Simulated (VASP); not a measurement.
A calculation with VASP 6.6.1 of HfMg3 (native input, structure from a POSCAR):

The input INCAR:

```
PREC = Accurate
ENCUT = 520
EDIFF = 1E-6
ISMEAR = 0
SIGMA = 0.1
LREAL = F
LASPH = T
NELM = 80
ALGO = Normal
ISIF = 2
LWAVE = F
LCHARG = F
GGA = PS
```

KPOINTS

```
regular mesh
0
Gamma
  9 5 5
```

POSCAR

```
HfMg3
1.0
    3.0257340000      0.0000000000      0.0000000000
    0.0000000000      5.0893230000      0.0000000000
    0.0000000000      0.0000000000      5.7935080000
Hf Mg
1 3
Cartesian
    1.5128670000      0.0000000000      0.9262776461
    1.5128670000      2.5446615000      4.9197485040
    0.0000000000      2.5446615000      1.9283691378
    0.0000000000      0.0000000000      3.8126207122
```

Potentials or basis: VASP PAW PBE potentials, release 54 (Hf_pv, Mg).

Run with:

```sh
$ cat potpaw_PBE.54/Hf_pv/POTCAR potpaw_PBE.54/Mg/POTCAR > POTCAR
$ mpirun -np 1 vasp_std > vasp.out
```

The cell comes from a database or a generator and needn't be the stable form of this composition.

Problem. Write the same calculation in another form: ASE script, structure typed inline.

Solution. As run:

run.py

```python
from ase import Atoms
from ase.calculators.vasp import Vasp
from ase.dft.bandgap import bandgap

atoms = Atoms(
    ['Hf', 'Mg', 'Mg', 'Mg'],
    cell=[[3.025734, 0.0, 0.0], [0.0, 5.089323, 0.0], [0.0, 0.0, 5.793508]],
    scaled_positions=[[0.5, 0.0, 0.159882], [0.5, 0.5, 0.849183], [0.0, 0.5, 0.33285], [0.0, 0.0, 0.658085]],
    pbc=True,
)
calc = Vasp(
    directory='calc',
    xc='pbesol',
    pp='PBE',
    setups='recommended',
    pp_version='54',
    prec='Accurate',
    encut=520,
    ediff=1e-06,
    ismear=0,
    sigma=0.1,
    lreal=False,
    lasph=True,
    nelm=100,
    algo='Normal',
    isif=2,
    lwave=False,
    lcharg=False,
    kpts=[9, 5, 5],
    gamma=True,
    nbands=16,
)
atoms.calc = calc

print('energy (eV):', atoms.get_potential_energy())
print('free energy (eV):', atoms.get_potential_energy(force_consistent=True))
print('forces (eV/A):')
print(atoms.get_forces())
print('stress (eV/A^3, Voigt):', atoms.get_stress())
print('Fermi level (eV):', calc.get_fermi_level())
gap, top, bottom = bandgap(calc)
print('band gap (eV):', gap, 'from (spin, k, band)', top, 'to', bottom)
```

Potentials or basis: VASP PAW PBE potentials, release 54 (Hf_pv, Mg).

Launch:

```console
$ python run.py
```

Both were run:

|  | native input, structure from a POSCAR | ASE script, structure typed inline |
| --- | --- | --- |
| Pressure | -1.4 GPa | -1.4 GPa |
| Largest force | 0.083 eV/Å | 0.083 eV/Å |
| Band gap on the k mesh | none (metal or under the smearing width) | none (metal or under the smearing width) |

Keys that steer only the numerical path or the files written may differ.

Caveat: the PAW data sets were made with another functional, which shifts forces and pressure a little.

Of two timed runs behind this (PBEsol single point; inputs of 4 atoms), the shorter took 40 s of wall time and the longer 54 s, on one MPI rank of Intel Xeon Platinum 8259CL (Skylake/Cascade Lake). The hosts were shared with other jobs, which can slow a run.
